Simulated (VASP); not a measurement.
# AlN (F-43m) in VASP: further runs

Runs on AlN. Level: LDA. Tasks: single point.

Everything below comes from runs of VASP 6.6.1. Logs are shortened: lines on timing, memory, paths and dates and some standing lists are left out, and cuts for length are marked.

### 1 Starting point

The structure is cubic, space group F-43m (No. 216). Conventional cell: a = 4.368 Å, b = 4.368 Å, c = 4.368 Å, α = 90.00°, β = 90.00°, γ = 90.00°. Al (site symmetry -43m) is surrounded by 4 N at 1.89 Å. N (site symmetry -43m) has 4 Al at 1.89 Å as nearest neighbours.

Measurements of this composition are mostly on another form, of space group No. 186.

### 2 Single point, LDA

INCAR

```
SYSTEM = AlN
PREC = Accurate
ENCUT = 520
EDIFF = 1E-7
ISMEAR = 0
SIGMA = 0.01
LREAL = .False.
LASPH = .True.
NELM = 60
ALGO = Normal
ISIF = 2
LWAVE = .False.
LCHARG = .True.
GGA = CA
LELF = .True.
LVHAR = .True.
NBANDS = 11
LUSENCCL = .False.
```

KPOINTS

```
Automatic mesh
0
Gamma
  8 8 8
  0 0 0
```

POSCAR

```
AlN
1.0
   -1.5443166571     -2.1839935593      1.5443166596
    1.5443166571     -2.1839935593      1.5443166596
    0.0000000000      0.0000000035      3.0886333142
Al N
1 1
Direct
    0.0000000000      0.0000000000      0.0000000000
    0.2500000000      0.2500000000      0.2500000000
```

Potentials or basis: VASP PAW LDA potentials, release 64 (Al, N).

Command:

```bash
$ cat potpaw_LDA.64/Al/POTCAR potpaw_LDA.64/N/POTCAR > POTCAR
$ mpirun -np 1 vasp_std > vasp.out
```

OUTCAR:

```text
SYSTEM = AlN
   PREC = Accurate
   ENCUT = 520
   EDIFF = 1E-7
   ISMEAR = 0
   LREAL = .False.
   LASPH = .True.
   NELM = 60
   ISIF = 2
   GGA = CA

 ion  position               nearest neighbor table
   1  0.000  0.000  0.000-   2 1.89   2 1.89   2 1.89   2 1.89
   2  0.250  0.250  0.250-   1 1.89   1 1.89   1 1.89   1 1.89

  LATTYP: Found a face centered cubic cell.
 ALAT       =     4.3679871221

  Lattice vectors:

 A1 = (  -1.5443166571,  -2.1839935593,   1.5443166596)
 A2 = (   1.5443166571,  -2.1839935593,   1.5443166596)
 A3 = (   0.0000000000,   0.0000000035,   3.0886333142)

Analysis of symmetry for initial positions (statically):
[... 5 lines left out ...]
 face centered cubic supercell.

 Subroutine GETGRP returns: Found 24 space group operations
 (whereof 24 operations were pure point group operations)
 out of a pool of 48 trial point group operations.

The static configuration has the point symmetry T_d .

Analysis of symmetry for dynamics (positions and initial velocities):
[... 5 lines left out ...]
 face centered cubic supercell.

 Subroutine GETGRP returns: Found 24 space group operations
 (whereof 24 operations were pure point group operations)
 out of a pool of 48 trial point group operations.

The dynamic configuration has the point symmetry T_d .

 Subroutine INISYM returns: Found 24 space group operations
 (whereof 24 operations are pure point group operations),
 and found     1 'primitive' translations

----------------------------------------------------------------------------------------

                                     Primitive cell

  volume of cell :      20.8345

  direct lattice vectors                    reciprocal lattice vectors
    -1.544316657 -2.183993559  1.544316660    -0.323767796 -0.228938404  0.000000000
     1.544316657 -2.183993559  1.544316660     0.323767796 -0.228938404  0.000000000
     0.000000000  0.000000003  3.088633314     0.000000000  0.228938404  0.323767795

  length of vectors
     3.088633314  3.088633314  3.088633314     0.396532947  0.396532947  0.396532947

  position of ions in fractional coordinates (direct lattice)
     0.000000000  0.000000000  0.000000000
     0.250000000  0.250000000  0.250000000

  ion indices of the primitive-cell ions
   primitive index   ion index
                 1           1
                 2           2

----------------------------------------------------------------------------------------

 KPOINTS: Automatic mesh

Automatic generation of k-mesh.
 Grid dimensions read from file:
 generate k-points for:    8    8    8

 Generating k-lattice:

  Cartesian coordinates                     Fractional coordinates (reciprocal lattice)
    -0.040470974 -0.028617300  0.000000000     0.125000000  0.000000000 -0.000000000
     0.040470974 -0.028617300  0.000000000     0.000000000  0.125000000 -0.000000000
     0.000000000  0.028617301  0.040470974     0.000000000  0.000000000  0.125000000

  Length of vectors
     0.049566618  0.049566618  0.049566618

  Shift w.r.t. Gamma in fractional coordinates (k-lattice)
     0.000000000  0.000000000  0.000000000

 Subroutine IBZKPT returns following result:
 ===========================================

 Found     29 irreducible k-points:

 Following reciprocal coordinates:
            Coordinates               Weight
  0.000000  0.000000  0.000000      1.000000
  0.125000  0.000000  0.000000      8.000000
  0.250000  0.000000  0.000000      8.000000
  0.375000  0.000000  0.000000      8.000000
  0.500000  0.000000  0.000000      4.000000
  0.125000  0.125000  0.000000      6.000000
[... 16 lines left out ...]
  0.500000  0.250000  0.125000     48.000000
 -0.375000  0.250000  0.125000     24.000000
 [... further k-points ...]
   k-points           NKPTS =     29   k-points in BZ     NKDIM =     29   number of bands    NBANDS=     11
   number of dos      NEDOS =    301   number of ions     NIONS =      2
   total plane-waves  NPLWV =  13824
   dimension x,y,z NGX =    24 NGY =   24 NGZ =   24
   dimension x,y,z NGXF=    48 NGYF=   48 NGZF=   48
   ions per type =               1   1
   NGX,Y,Z   is equivalent  to a cutoff of  12.92, 12.92, 12.92 a.u.
   NGXF,Y,Z  is equivalent  to a cutoff of  25.84, 25.84, 25.84 a.u.
 SYSTEM =  AlN
   PREC   = accura    normal or accurate (medium, high low for compatibility)
   ISTART =      0    job   : 0-new  1-cont  2-samecut
   ICHARG =      2    charge: 1-file 2-atom 10-const
   ISPIN  =      1    spin polarized calculation?
   LNONCOLLINEAR =      F non collinear calculations
   LSORBIT =      F    spin-orbit coupling
   LASPH  =      T    aspherical Exc in radial PAW
   ENCUT  =  520.0 eV  38.22 Ry    6.18 a.u.   5.74  5.74  5.74*2*pi/ulx,y,z
   NELM   =     60;   NELMIN=  2; NELMDL= -5     # of ELM steps
   EDIFF  = 0.1E-06   stopping-criterion for ELM
   LREAL  =      F    real-space projection
   EDIFFG = 0.1E-05   stopping-criterion for IOM
   NSW    =      0    number of steps for IOM
   IBRION =     -1    ionic relax: 0-MD 1-quasi-New 2-CG
   NFREE  =      0    steps in history (QN), initial steepest desc. (CG)
   ISIF   =      2    stress and relaxation
   ISYM   =      2    0-nonsym 1-usesym 2-fastsym
   POTIM  = 0.5000    time-step for ionic-motion
   TEBEG  =    0.0;   TEEND  =   0.0 temperature during run
   PSTRESS=    0.0 pullay stress
   NELECT =       8.0000    total number of electrons
   NUPDOWN=      -1.0000    fix difference up-down
   EMIN   =  10.00;   EMAX   =-10.00  energy-range for DOS
   EFERMI =   0.00;   METHOD = LEGACY
   ISMEAR =     0;   SIGMA  =   0.01  broadening in eV -4-tet -1-fermi 0-gaus
   EFERMI_NEDOS =   21; number of points for ismear=-14 and -15
   IALGO  =     38    algorithm
   IMIX   =      4    mixing-type and parameters
     AMIX     =   0.40;   BMIX     =  1.00
     AMIX_MAG =   1.60;   BMIX_MAG =  1.00
  volume/ion in A,a.u.               =      10.42        70.30
  Fermi-wavevector in a.u.,A,eV,Ry     =   1.189899  2.248583 19.263943  1.415860
  Thomas-Fermi vector in A             =   2.325996
   LORBIT       =      0    0 simple, 1 ext, 2 COOP (PROOUT), +10 PAW based schemes
   GGA     = CA    functional components
   LHFCALC =     F    Hartree Fock is set to
   AEXX    =    0.0000 exact exchange contribution
   IVDW    =     0    specifies the selected vdW correction
   LEPSILON=     F    determine dielectric tensor
   LRPA    =     F    only Hartree local field effects (RPA)
 non-spin polarized calculation
 Gauss-broadening in eV      SIGMA  =   0.01
  energy-cutoff  :      520.00
  volume of cell :       20.83
 maximum number of plane-waves:       568
   NGX = 11   NGY = 11   NGZ = 11

 number of electron       8.0000001 magnetization

 Free energy of the ion-electron system (eV)
  ---------------------------------------------------
  ext. energy  EPLUGINS =         0.00000000
  ---------------------------------------------------
  free energy    TOTEN  =       -16.37275799 eV

  energy without entropy =      -16.37275799  energy(sigma->0) =      -16.37275799

 E-fermi :   5.7844     XC(G=0): -11.2662

 val. band max:        5.7084698185   @ k =   0.0000   0.0000   0.0000
 cond. band min:       8.9312633665   @ k =   0.5000   0.5000   0.0000
 fundamental gap:      3.2227935480
 Fermi energy:         5.7843776976

 k-point     1 :       0.0000    0.0000    0.0000
  band No.  band energies     occupation
      1      -9.1146      2.00000
      2       5.7085      2.00000
      3       5.7085      2.00000
      4       5.7085      2.00000
      5       9.9431      0.00000
      6      18.0422      0.00000
      7      18.0422      0.00000
      8      18.0422      0.00000
      9      23.2320      0.00000
     10      23.2320      0.00000
     11      24.6165      0.00000

 k-point     2 :       0.1250    0.0000    0.0000
  band No.  band energies     occupation
      1      -8.8825      2.00000
      2       4.5348      2.00000
      3       5.6288      2.00000
      4       5.6288      2.00000
      5      10.8606      0.00000
      6      17.4806      0.00000
      7      18.2145      0.00000
      8      18.2145      0.00000
      9      21.6969      0.00000
     10      21.6969      0.00000
     11      23.5638      0.00000

 k-point     3 :       0.2500    0.0000    0.0000
  band No.  band energies     occupation
      1      -8.2429      2.00000
      2       2.4443      2.00000
      3       5.4496      2.00000
      4       5.4496      2.00000
      5      12.1333      0.00000
      6      16.5017      0.00000
      7      17.8317      0.00000
      8      17.8317      0.00000
      9      21.7971      0.00000
     10      21.7971      0.00000
     11      22.7590      0.00000

 k-point     4 :       0.3750    0.0000    0.0000
  band No.  band energies     occupation
      1      -7.4257      2.00000
      2       0.5951      2.00000
      3       5.2865      2.00000
      4       5.2865      2.00000
      5      12.8037      0.00000
      6      15.7615      0.00000
      7      17.0059      0.00000
      8      17.0059      0.00000
      9      23.0216      0.00000
     10      23.7889      0.00000
     11      23.7889      0.00000

 k-point     5 :       0.5000    0.0000    0.0000
  band No.  band energies     occupation
      1      -6.9943      2.00000
      2      -0.2012      2.00000
      3       5.2231      2.00000
      4       5.2231      2.00000
      5      12.9769      0.00000
      6      15.4737      0.00000
      7      16.6714      0.00000
      8      16.6714      0.00000
      9      23.4486      0.00000
     10      25.5194      0.00000
     11      25.5194      0.00000

 k-point     6 :       0.1250    0.1250    0.0000
  band No.  band energies     occupation
      1      -8.8056      2.00000
      2       4.5885      2.00000
      3       5.3926      2.00000
      4       5.3926      2.00000
      5      11.1112      0.00000
      6      17.1435      0.00000
      7      18.4733      0.00000
      8      18.4733      0.00000
      9      19.3825      0.00000
     10      23.7024      0.00000
     11      25.5794      0.00000

 k-point     7 :       0.2500    0.1250    0.0000
  band No.  band energies     occupation
      1      -8.3016      2.00000
      2       3.0558      2.00000
      3       5.1158      2.00000
      4       5.2038      2.00000
      5      12.0550      0.00000
      6      16.4518      0.00000
      7      17.2851      0.00000
      8      18.6081      0.00000
      9      19.7412      0.00000
     10      23.5787      0.00000
     11      24.8845      0.00000

 k-point     8 :       0.3750    0.1250    0.0000
  band No.  band energies     occupation
      1      -7.5302      2.00000
      2       1.2603      2.00000
      3       4.8756      2.00000
      4       4.9580      2.00000
      5      12.7477      0.00000
      6      15.3365      0.00000
      7      17.1492      0.00000
      8      17.9676      0.00000
      9      21.2093      0.00000
     10      24.7335      0.00000
     11      24.8616      0.00000
[... 141 lines left out ...]
 k-point    19 :       0.5000    0.3750    0.0000
  band No.  band energies     occupation
      1      -6.4610      2.00000
      2       1.0274      2.00000
      3       3.3438      2.00000
      4       4.0763      2.00000
      5       9.7757      0.00000
      6      14.7575      0.00000
      7      18.8465      0.00000
      8      20.5541      0.00000
      9      20.8863      0.00000
     10      27.6483      0.00000
     11      29.5525      0.00000

 k-point    20 :      -0.3750    0.3750    0.0000
  band No.  band energies     occupation
      1      -6.3509      2.00000
      2       1.4060      2.00000
      3       2.0309      2.00000
      4       4.3218      2.00000
      5      10.7706      0.00000
      6      15.6423      0.00000
      7      18.5899      0.00000
      8      19.6801      0.00000
      9      20.7331      0.00000
     10      25.3909      0.00000
     11      30.0850      0.00000

 k-point    21 :       0.5000    0.5000    0.0000
  band No.  band energies     occupation
      1      -6.3336      2.00000
      2       0.7530      2.00000
      3       3.9152      2.00000
      4       3.9152      2.00000
      5       8.9313      0.00000
      6      14.1175      0.00000
      7      19.4606      0.00000
      8      21.1974      0.00000
      9      21.1974      0.00000
     10      29.1480      0.00000
     11      29.3948      0.00000

 k-point    22 :       0.3750    0.2500    0.1250
  band No.  band energies     occupation
      1      -7.7263      2.00000
      2       2.1421      2.00000
      3       4.2108      2.00000
      4       5.0987      2.00000
      5      12.4540      0.00000
      6      16.0834      0.00000
      7      16.3699      0.00000
      8      18.7889      0.00000
      9      20.1479      0.00000
     10      24.5975      0.00000
     11      27.1683      0.00000

 k-point    23 :       0.5000    0.2500    0.1250
  band No.  band energies     occupation
      1      -7.0185      2.00000
      2       1.0557      2.00000
      3       3.6141      2.00000
      4       4.7654      2.00000
      5      12.6582      0.00000
      6      15.2097      0.00000
      7      17.0601      0.00000
      8      18.4053      0.00000
      9      21.5224      0.00000
     10      25.0984      0.00000
     11      27.2849      0.00000

 k-point    24 :      -0.3750    0.2500    0.1250
  band No.  band energies     occupation
      1      -6.6625      2.00000
      2       0.5158      2.00000
      3       3.4608      2.00000
      4       4.5760      2.00000
      5      12.7027      0.00000
      6      14.8304      0.00000
      7      17.6983      0.00000
      8      18.2058      0.00000
      9      22.6358      0.00000
     10      24.2600      0.00000
     11      27.5232      0.00000

 [... further k-points ...]
[... 5 lines left out ...]
  --------------------------------------------------------------------------------------
  -------------------------------------------------------------------------------------
  Total       -0.3938122     -0.3938122     -0.3938122     -0.0000000      0.0000000     -0.0000000
  in kB      -30.2841725    -30.2841725    -30.2841725     -0.0000000      0.0000000     -0.0000000
  external PRESSURE =     -30.2841725 kB  Pullay stress =       0.0000000 kB

 VOLUME and BASIS-vectors are now :
 -----------------------------------------------------------------------------
  energy-cutoff  :      520.00
  volume of cell :       20.83
      direct lattice vectors                 reciprocal lattice vectors
    -1.544316657 -2.183993559  1.544316660    -0.323767796 -0.228938404  0.000000000
     1.544316657 -2.183993559  1.544316660     0.323767796 -0.228938404  0.000000000
     0.000000000  0.000000003  3.088633314     0.000000000  0.228938404  0.323767795

 POSITION                                       TOTAL-FORCE (eV/Angst)
 -----------------------------------------------------------------------------------
      0.00000      0.00000      0.00000        -0.000000      0.000000      0.000000
      0.00000     -1.09200      1.54432         0.000000     -0.000000     -0.000000
 -----------------------------------------------------------------------------------
    total drift:                                0.000000      0.000000     -0.000000

  FREE ENERGIE OF THE ION-ELECTRON SYSTEM (eV)
  ---------------------------------------------------
  free  energy   TOTEN  =       -16.3727579891 eV

  energy  without entropy=      -16.3727579891  energy(sigma->0) =      -16.37275799
```

Wall time 32 s (1 × NVIDIA H100 80GB with 1 thread of Intel Xeon Platinum 8481C at 2.70GHz (Sapphire Rapids), shared host); peak memory 1.1 GiB.

What came out:

| Quantity | Value |
| --- | --- |
| Free energy | -16.3728 eV |
| Pressure | -3.0 GPa |
| Band gap on the k mesh | 3.22 eV, indirect (least direct gap 4.23 eV) |

A k mesh can miss the band edges. A hybrid or GW would open this gap; LDA tends to underestimate it.

### 3 Single point, LDA (biaxial strain -1%)

INCAR

```
SYSTEM = AlN
PREC = Accurate
ENCUT = 520
EDIFF = 1E-6
ISMEAR = 0
SIGMA = 0.01
LREAL = .False.
LASPH = .True.
NELM = 100
ALGO = Normal
ISIF = 2
LWAVE = .False.
LCHARG = .False.
GGA = CA
NBANDS = 11
LUSENCCL = .False.
```

KPOINTS

```
regular mesh
0
Gamma
  8 8 8
  0 0 0
```

POSCAR

```
AlN
1.0
   -1.5288734934     -2.1621536226      1.5519382891
    1.5288734934     -2.1621536226      1.5519382891
    0.0000000000      0.0000000036      3.1038765732
Al N
1 1
Direct
    0.0011107542      0.0011107542     -0.0011107542
    0.2488892458      0.2488892458      0.2511107542
```

Potentials or basis: VASP PAW LDA potentials, release 64 (Al, N).

Command:

```bash
$ cat potpaw_LDA.64/Al/POTCAR potpaw_LDA.64/N/POTCAR > POTCAR
$ mpirun -np 1 vasp_std > vasp.out
```

It took 100 s on 1 × NVIDIA H100 80GB with 1 thread of Intel Xeon Platinum 8481C at 2.70GHz (Sapphire Rapids), shared host; peak memory 1.1 GiB.

Results (log left out):

```yaml
Free_energy: -16.3725 eV
Pressure: 0.1 GPa
Band_gap_on_the_k_mesh: 3.14 eV, indirect (least direct gap 4.31 eV)
```

Stress tensor (GPa, compression positive):
```
 2.56  0.00  0.00
 0.00  0.71  0.00
 0.00  0.00 -3.01
```

Levels at points of the mesh, in eV from the valence-band top:
```
           k point  band 2  band 3  band 4  band 5  band 6  band 7
(0.00, 0.00, 0.00)   -0.13   -0.04    0.00    4.31   12.23   12.43
(0.50, 0.00, 0.00)   -6.00   -0.64   -0.52    7.28    9.81   10.78
(0.50, 0.50, 0.00)   -5.01   -2.02   -1.80    3.14    8.37   13.99
(0.00, 0.00, 0.50)   -6.06   -0.51   -0.50    7.41    9.80   11.08
(0.50, 0.00, 0.50)   -5.08   -1.85   -1.84    3.18    8.48   13.84
```

A k mesh can miss the band edges.
